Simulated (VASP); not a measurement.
## B5W2: energy above the lowest point against volume scale, fitted and tested on a withheld row

System: B5W2, 5 B and 2 W in the cell, space group R-3m. From the study “B5W2 with optB86b-vdW: from relaxation to properties”.

Method: optB86b-vdW; plane waves and PAW (B, W) (VASP 6.6.1). Settings shared by all rows: PAW datasets (B, W), PAW release PBE 64, 10×10×10 k-mesh, ENCUT 420 eV, ISMEAR 0, SIGMA 0.05 eV. Spin-orbit coupling is left out, and with elements this heavy it would split and shift bands near the Fermi level. With an odd electron count and no spin the cell is a metal by construction. No search among competing phases was made, and a listed structure need not be the one stable at ambient conditions. All values are for a static lattice at zero temperature.

Computed values, one withheld:

```
volume scale  energy above the lowest point (meV/atom)
        0.94                                     34.15
        0.96                                     14.72
        0.98                                      3.61
           1                                      0.00
        1.02                                      3.18
        1.04                                         ?
        1.06                                     27.31
```

Fit the rows given and predict the energy above the lowest point at volume scale = 1.04.

**Law.** Energy against volume follows the Birch–Murnaghan form, which is a polynomial in the Eulerian strain: third order, a cubic in t = (V/1)^(−2/3) − 1. In symbols, E = c0 + c1 t + c2 t² + c3 t³, with energy above the lowest point in meV/atom.

**Fit.** Least squares on 6 rows gives c0 = 0.0034711, c1 = 7.51, c2 = 19039.8 and c3 = 850.142.

```
volume scale          t  computed     fit  computed − fit
        0.94   0.042113     34.15  34.150           0.000
        0.96   0.027588     14.72  14.720           0.000
        0.98    0.01356      3.61   3.608           0.002
           1          0      0.00   0.003          -0.003
        1.02  -0.013115      3.18   3.178           0.002
        1.06  -0.038101     27.31  27.310           0.000
```

The slope vanishes at t = -1.97e-4, so the minimum lies at V = 1 × (1 + t)^(−3/2) = 1.

Shape and fractional positions are held, so this modulus can lie above that of a cell free to relax.

**Prediction.** At volume scale = 1.04, t = -0.025808, so the law predicts 12.477 meV/atom. The computed value is 12.48 meV/atom, within one unit of its last digit of the prediction. The row lies between fitted rows, so this is an interpolation. The miss is of the size of the rounding of the printed values.

Measured cost of this study's runs, whether or not they are used above (VASP, SCF, optB86b-vdW, B5W2, 7 atoms, k-mesh 10×10×10, cutoff 420 eV): 7 runs, 28 to 45 s each, on 4 MPI ranks of Intel Xeon 6975P-C (Granite Rapids), shared host.

[Lines on the potential files, build, host, timing and source positions are cut from VASP's logs without a mark.]

[Logs are printed without paths, hosts, clocks, repeated set-up lines and the standing remarks that a program may print on its own settings, such as how far it seeks lower states.]

[Hosts, paths, dates, database ids (printed as entryN), source tags and the programs' standing remarks are cut or masked in the printed files.]

[A measured line is paired with the nearest computed mode of its activity, which favours agreement.]

[In band tables of VASP the shares of atoms and orbitals are scaled to a sum of 1 inside the atoms' spheres.]
